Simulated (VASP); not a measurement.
# HgPd (P4/mmm) in VASP: notebook

Runs on HgPd. Level: PBEsol. Tasks: single point.

All numbers are computed with VASP 6.6.1; they aren't measurements. Logs are shortened: lines on timing, memory, paths and dates and some standing lists are left out, and cuts for length are marked.

## (1) The cell of the first run

Symmetry: P4/mmm, No. 123, tetragonal system. Conventional cell: a = 2.916 Å, b = 2.916 Å, c = 3.626 Å, α = 90.00°, β = 90.00°, γ = 90.00°. Hg (site symmetry 4/mmm) has 8 Pd at 2.75 Å and 6 Hg at 2.92 to 3.63 Å within 3.7 Å. Pd (site symmetry 4/mmm) has 8 Hg at 2.75 Å and 6 Pd at 2.92 to 3.63 Å within 3.7 Å.

## (2) Single point, PBEsol (15.42 Å³/atom)

File INCAR:

```
SYSTEM = HgPd
PREC     = Accurate       ! precision mode
ENCUT    = 540            ! plane-wave cutoff, eV
EDIFF    = 1E-6           ! SCF threshold, eV
ISMEAR   = 0              ! smearing method
SIGMA    = 0.1            ! smearing width, eV
LREAL    = .False.        ! projectors in reciprocal space
LASPH    = .True.         ! aspherical terms in the spheres
NELM     = 120            ! most SCF steps
ALGO     = Normal         ! electronic algorithm
ISIF     = 2              ! what is computed and relaxed
LWAVE    = .False.        ! write WAVECAR
LCHARG   = .False.        ! write CHGCAR
GGA      = PS             ! functional
NBANDS   = 26             ! bands
GGA_COMPAT= .False.
```

File KPOINTS:

```
regular mesh
0
Gamma
  14 14 12
  0 0 0
```

File POSCAR:

```
HgPd
1.0
    2.9163937534      0.0000000000      0.0000000000
    0.0000000000      2.9163937534      0.0000000000
    0.0000000000      0.0000000000      3.6263928667
Hg Pd
1 1
Direct
    0.0000000000      0.0000000000      0.0000000000
    0.5000000000      0.5000000000      0.5000000000
```

Potentials or basis: VASP PAW PBE potentials, release 64 (Hg_sv_GW, Pd_sv_GW).

On the command line:

```console
cat potpaw_PBE.64/Hg_sv_GW/POTCAR potpaw_PBE.64/Pd_sv_GW/POTCAR > POTCAR
mpirun -np 1 vasp_std > vasp.out
```

OUTCAR:

```text
SYSTEM = HgPd
   PREC = Accurate
   ENCUT = 540
   EDIFF = 1E-6
   ISMEAR = 0
   LREAL = .False.
   LASPH = .True.
   NELM = 120
   ISIF = 2
   GGA = PS

 ion  position               nearest neighbor table
   1  0.000  0.000  0.000-   2 2.75   2 2.75   2 2.75   2 2.75   2 2.75   2 2.75   2 2.75   2 2.75

   2  0.500  0.500  0.500-   1 2.75   1 2.75   1 2.75   1 2.75   1 2.75   1 2.75   1 2.75   1 2.75

  LATTYP: Found a simple tetragonal cell.
 ALAT       =     2.9163937534
 C/A-ratio  =     1.2434510472

  Lattice vectors:

 A1 = (   2.9163937534,   0.0000000000,   0.0000000000)
 A2 = (   0.0000000000,   2.9163937534,   0.0000000000)
 A3 = (   0.0000000000,   0.0000000000,   3.6263928667)

Analysis of symmetry for initial positions (statically):
=====================================================================
 Subroutine PRICEL returns:
 Original cell was already a primitive cell.

 Routine SETGRP: Setting up the symmetry group for a
 simple tetragonal supercell.

 Subroutine GETGRP returns: Found 16 space group operations
 (whereof 16 operations were pure point group operations)
 out of a pool of 16 trial point group operations.

The static configuration has the point symmetry D_4h.

Analysis of symmetry for dynamics (positions and initial velocities):
=====================================================================
 Subroutine PRICEL returns:
 Original cell was already a primitive cell.

 Routine SETGRP: Setting up the symmetry group for a
 simple tetragonal supercell.

 Subroutine GETGRP returns: Found 16 space group operations
 (whereof 16 operations were pure point group operations)
 out of a pool of 16 trial point group operations.

The dynamic configuration has the point symmetry D_4h.

 Subroutine INISYM returns: Found 16 space group operations
 (whereof 16 operations are pure point group operations),
 and found     1 'primitive' translations

----------------------------------------------------------------------------------------

                                     Primitive cell

  volume of cell :      30.8437

  direct lattice vectors                    reciprocal lattice vectors
     2.916393753  0.000000000  0.000000000     0.342889227  0.000000000  0.000000000
     0.000000000  2.916393753  0.000000000     0.000000000  0.342889227  0.000000000
     0.000000000  0.000000000  3.626392867     0.000000000  0.000000000  0.275756113

  length of vectors
     2.916393753  2.916393753  3.626392867     0.342889227  0.342889227  0.275756113

  position of ions in fractional coordinates (direct lattice)
     0.000000000  0.000000000  0.000000000
     0.500000000  0.500000000  0.500000000

  ion indices of the primitive-cell ions
   primitive index   ion index
                 1           1
                 2           2

----------------------------------------------------------------------------------------

 KPOINTS: regular mesh

Automatic generation of k-mesh.
 Grid dimensions read from file:
 generate k-points for:   14   14   12

 Generating k-lattice:

  Cartesian coordinates                     Fractional coordinates (reciprocal lattice)
     0.024492088  0.000000000  0.000000000     0.071428571  0.000000000  0.000000000
     0.000000000  0.024492088  0.000000000     0.000000000  0.071428571  0.000000000
     0.000000000  0.000000000  0.022979676     0.000000000  0.000000000  0.083333333

  Length of vectors
     0.024492088  0.024492088  0.022979676

  Shift w.r.t. Gamma in fractional coordinates (k-lattice)
     0.000000000  0.000000000  0.000000000

 Subroutine IBZKPT returns following result:
 ===========================================

 Found    252 irreducible k-points:

 Following reciprocal coordinates:
            Coordinates               Weight
  0.000000  0.000000  0.000000      1.000000
  0.071429  0.000000  0.000000      4.000000
  0.142857  0.000000  0.000000      4.000000
  0.214286  0.000000  0.000000      4.000000
  0.285714  0.000000  0.000000      4.000000
  0.357143  0.000000  0.000000      4.000000
[... 16 lines left out ...]
  0.285714  0.214286  0.000000      8.000000
  0.357143  0.214286  0.000000      8.000000
 [... further k-points ...]
   k-points           NKPTS =    252   k-points in BZ     NKDIM =    252   number of bands    NBANDS=     26
   number of dos      NEDOS =    301   number of ions     NIONS =      2
   total plane-waves  NPLWV =  16128
   dimension x,y,z NGX =    24 NGY =   24 NGZ =   28
   dimension x,y,z NGXF=    48 NGYF=   48 NGZF=   56
   ions per type =               1   1
   NGX,Y,Z   is equivalent  to a cutoff of  13.68, 13.68, 12.84 a.u.
   NGXF,Y,Z  is equivalent  to a cutoff of  27.36, 27.36, 25.67 a.u.
 SYSTEM =  HgPd
   PREC   = accura    normal or accurate (medium, high low for compatibility)
   ISTART =      0    job   : 0-new  1-cont  2-samecut
   ICHARG =      2    charge: 1-file 2-atom 10-const
   ISPIN  =      1    spin polarized calculation?
   LNONCOLLINEAR =      F non collinear calculations
   LSORBIT =      F    spin-orbit coupling
   LASPH  =      T    aspherical Exc in radial PAW
   ENCUT  =  540.0 eV  39.69 Ry    6.30 a.u.   5.53  5.53  6.87*2*pi/ulx,y,z
   NELM   =    120;   NELMIN=  2; NELMDL= -5     # of ELM steps
   EDIFF  = 0.1E-05   stopping-criterion for ELM
   LREAL  =      F    real-space projection
   EDIFFG = 0.1E-04   stopping-criterion for IOM
   NSW    =      0    number of steps for IOM
   IBRION =     -1    ionic relax: 0-MD 1-quasi-New 2-CG
   NFREE  =      0    steps in history (QN), initial steepest desc. (CG)
   ISIF   =      2    stress and relaxation
   ISYM   =      2    0-nonsym 1-usesym 2-fastsym
   POTIM  = 0.5000    time-step for ionic-motion
   TEBEG  =    0.0;   TEEND  =   0.0 temperature during run
   PSTRESS=    0.0 pullay stress
   NELECT =      38.0000    total number of electrons
   NUPDOWN=      -1.0000    fix difference up-down
   EMIN   =  10.00;   EMAX   =-10.00  energy-range for DOS
   EFERMI =   0.00;   METHOD = LEGACY
   ISMEAR =     0;   SIGMA  =   0.10  broadening in eV -4-tet -1-fermi 0-gaus
   EFERMI_NEDOS =   21; number of points for ismear=-14 and -15
   IALGO  =     38    algorithm
   IMIX   =      4    mixing-type and parameters
     AMIX     =   0.40;   BMIX     =  1.00
     AMIX_MAG =   1.60;   BMIX_MAG =  1.00
  volume/ion in A,a.u.               =      15.42       104.07
  Fermi-wavevector in a.u.,A,eV,Ry     =   1.755013  3.316493 41.906899  3.080070
  Thomas-Fermi vector in A             =   2.824841
   LORBIT       =      0    0 simple, 1 ext, 2 COOP (PROOUT), +10 PAW based schemes
   GGA     = PS    functional components
   LHFCALC =     F    Hartree Fock is set to
   AEXX    =    0.0000 exact exchange contribution
   IVDW    =     0    specifies the selected vdW correction
   LEPSILON=     F    determine dielectric tensor
   LRPA    =     F    only Hartree local field effects (RPA)
 non-spin polarized calculation
 Gauss-broadening in eV      SIGMA  =   0.10
  energy-cutoff  :      540.00
  volume of cell :       30.84
 maximum number of plane-waves:       910
 NGX is ok and might be reduce to    24
   NGX = 11   NGY = 11   NGZ = 13

 number of electron      38.0000008 magnetization

 Free energy of the ion-electron system (eV)
  ---------------------------------------------------
  ext. energy  EPLUGINS =         0.00000000
  ---------------------------------------------------
  free energy    TOTEN  =        -5.42873114 eV

  energy without entropy =       -5.42702751  energy(sigma->0) =       -5.42787933

 E-fermi :   9.9263     XC(G=0): -13.8371

 val. band max:        9.8678844155   @ k =   0.4286   0.1429   0.5000
 cond. band min:       9.9301437798   @ k =   0.1429   0.1429   0.3333
 fundamental gap:      0.0622593643
 Fermi energy:         9.9262624352

 k-point     1 :       0.0000    0.0000    0.0000
  band No.  band energies     occupation
      1    -105.7174      2.00000
      2     -74.5007      2.00000
      3     -53.9987      2.00000
      4     -53.9978      2.00000
      5     -53.9978      2.00000
      6     -40.3236      2.00000
[... 18 lines left out ...]
     25      26.1302      0.00000
     26      27.7188      0.00000

 k-point     2 :       0.0714    0.0000    0.0000
  band No.  band energies     occupation
      1    -105.7173      2.00000
      2     -74.5003      2.00000
      3     -54.0014      2.00000
      4     -53.9984      2.00000
      5     -53.9976      2.00000
      6     -40.3231      2.00000
[... 18 lines left out ...]
     25      26.5010      0.00000
     26      27.6117      0.00000

 k-point     3 :       0.1429    0.0000    0.0000
  band No.  band energies     occupation
      1    -105.7170      2.00000
      2     -74.4991      2.00000
      3     -54.0112      2.00000
      4     -53.9975      2.00000
      5     -53.9968      2.00000
      6     -40.3220      2.00000
[... 18 lines left out ...]
     25      26.5182      0.00000
     26      26.8133      0.00000

 k-point     4 :       0.2143    0.0000    0.0000
  band No.  band energies     occupation
      1    -105.7166      2.00000
      2     -74.4974      2.00000
      3     -54.0253      2.00000
      4     -53.9963      2.00000
      5     -53.9956      2.00000
      6     -40.3205      2.00000
[... 18 lines left out ...]
     25      25.5442      0.00000
     26      26.4676      0.00000
[... 496 lines left out ...]
      1    -105.7157      2.00000
      2     -74.4941      2.00000
      3     -54.0232      2.00000
      4     -54.0230      2.00000
      5     -53.9937      2.00000
      6     -40.3164      2.00000
[... 18 lines left out ...]
     25      25.8111      0.00000
     26      26.8810      0.00000

 k-point    23 :       0.2857    0.2143    0.0000
  band No.  band energies     occupation
      1    -105.7153      2.00000
      2     -74.4923      2.00000
      3     -54.0387      2.00000
      4     -54.0218      2.00000
      5     -53.9923      2.00000
      6     -40.3141      2.00000
[... 18 lines left out ...]
     25      24.8246      0.00000
     26      25.8767      0.00000

 k-point    24 :       0.3571    0.2143    0.0000
  band No.  band energies     occupation
      1    -105.7148      2.00000
      2     -74.4906      2.00000
      3     -54.0528      2.00000
      4     -54.0208      2.00000
      5     -53.9910      2.00000
      6     -40.3122      2.00000
[... 18 lines left out ...]
     25      23.5436      0.00000
     26      24.4029      0.00000

 [... further k-points ...]

------------------------ aborting loop because EDIFF is reached ----------------------------------------

  FORCE on cell =-STRESS in cart. coord.  units (eV):
  Direction    XX          YY          ZZ          XY          YZ          ZX
  --------------------------------------------------------------------------------------
  -------------------------------------------------------------------------------------
  Total        3.2273572      3.2273572      3.2400406      0.0000000      0.0000000      0.0000000
  in kB      167.6449382    167.6449382    168.3037794      0.0000000      0.0000000      0.0000000
  external PRESSURE =     167.8645519 kB  Pullay stress =       0.0000000 kB

 VOLUME and BASIS-vectors are now :
 -----------------------------------------------------------------------------
  energy-cutoff  :      540.00
  volume of cell :       30.84
      direct lattice vectors                 reciprocal lattice vectors
     2.916393753  0.000000000  0.000000000     0.342889227  0.000000000  0.000000000
     0.000000000  2.916393753  0.000000000     0.000000000  0.342889227  0.000000000
     0.000000000  0.000000000  3.626392867     0.000000000  0.000000000  0.275756113

 POSITION                                       TOTAL-FORCE (eV/Angst)
 -----------------------------------------------------------------------------------
      0.00000      0.00000      0.00000         0.000000      0.000000      0.000000
      1.45820      1.45820      1.81320         0.000000      0.000000      0.000000
 -----------------------------------------------------------------------------------
    total drift:                                0.000000      0.000000     -0.000000

  FREE ENERGIE OF THE ION-ELECTRON SYSTEM (eV)
  ---------------------------------------------------
  free  energy   TOTEN  =        -5.4287311446 eV

  energy  without entropy=       -5.4270275145  energy(sigma->0) =       -5.42787933
```

Run time: 2 min. Hardware: 1 thread of Intel Xeon Platinum 8375C at 2.90GHz (Ice Lake), shared host; peak memory 0.4 GiB.

What came out:

```yaml
Free_energy: -5.4287 eV
Pressure: 16.8 GPa
Band_gap_on_the_k_mesh: zero (bands 19 and 20 overlap by 4.34 eV)
```

Caveat: the cell stands under pressure; the PAW data sets were made with another functional, which shifts forces and pressure a little; spin-orbit coupling is left out, which moves the levels of the heavy elements.

## (3) Single point, PBEsol (14.91 Å³/atom)

This run uses another cell than the first one, of 14.91 Å³/atom.

File INCAR:

```
SYSTEM = HgPd
PREC = Accurate
ENCUT = 540
EDIFF = 1E-6
ISMEAR = 0
SIGMA = 0.1
LREAL = .False.
LASPH = .True.
NELM = 120
ALGO = Normal
ISIF = 2
LWAVE = .False.
LCHARG = .False.
GGA = PS
NBANDS = 26
GGA_COMPAT = .False.
```

File KPOINTS:

```
Automatic mesh
0
Gamma
  14 14 12
  0 0 0
```

File POSCAR:

```
HgPd
1.0
    2.8839866960      0.0000000000      0.0000000000
    0.0000000000      2.8839866960      0.0000000000
    0.0000000000      0.0000000000      3.5860962772
Hg Pd
1 1
Direct
    0.0000000000      0.0000000000      0.0000000000
    0.5000000000      0.5000000000      0.5000000000
```

Potentials or basis: VASP PAW PBE potentials, release 64 (Hg_sv_GW, Pd_sv_GW).

On the command line:

```console
cat potpaw_PBE.64/Hg_sv_GW/POTCAR potpaw_PBE.64/Pd_sv_GW/POTCAR > POTCAR
mpirun -np 1 vasp_std > vasp.out
```

Run time: 78 s. Hardware: 1 thread of Intel Xeon 6975P-C (Granite Rapids), shared host; peak memory 0.38 GiB.

The run converged. Its results:

```yaml
Free_energy: -5.2853 eV
Pressure: 25.7 GPa
Band_gap_on_the_k_mesh: zero (bands 19 and 20 overlap by 4.59 eV)
```

Stress tensor (GPa, compression positive):
```
25.63  0.00  0.00
 0.00 25.63  0.00
 0.00  0.00 25.73
```

Levels at points of the mesh, in eV from the Fermi level:
```tsv
k point	band 16	band 17	band 18	band 19	band 20	band 21	band 22	band 23
(0.00, 0.00, 0.00)	-3.11	-1.63	-1.63	-1.51	2.31	8.65	8.65	9.55
(0.50, 0.00, 0.00)	-4.24	-3.54	-2.92	-2.33	0.38	10.62	11.11	11.67
(0.50, 0.50, 0.00)	-1.72	-1.72	-0.84	-0.37	-0.37	4.23	7.52	10.87
(0.00, 0.00, 0.50)	-4.66	-2.82	-2.82	-2.35	-1.76	13.94	13.94	15.18
(0.50, 0.00, 0.50)	-2.11	-1.85	-1.61	-1.50	-1.34	2.63	5.32	13.24
(0.50, 0.50, 0.50)	-4.89	-2.02	-0.83	2.30	5.87	5.87	7.00	7.00
```

Caveat: the cell stands under pressure; the PAW data sets were made with another functional, which shifts forces and pressure a little; spin-orbit coupling is left out, which moves the levels of the heavy elements.

(Part 1 of 2 ends here.)
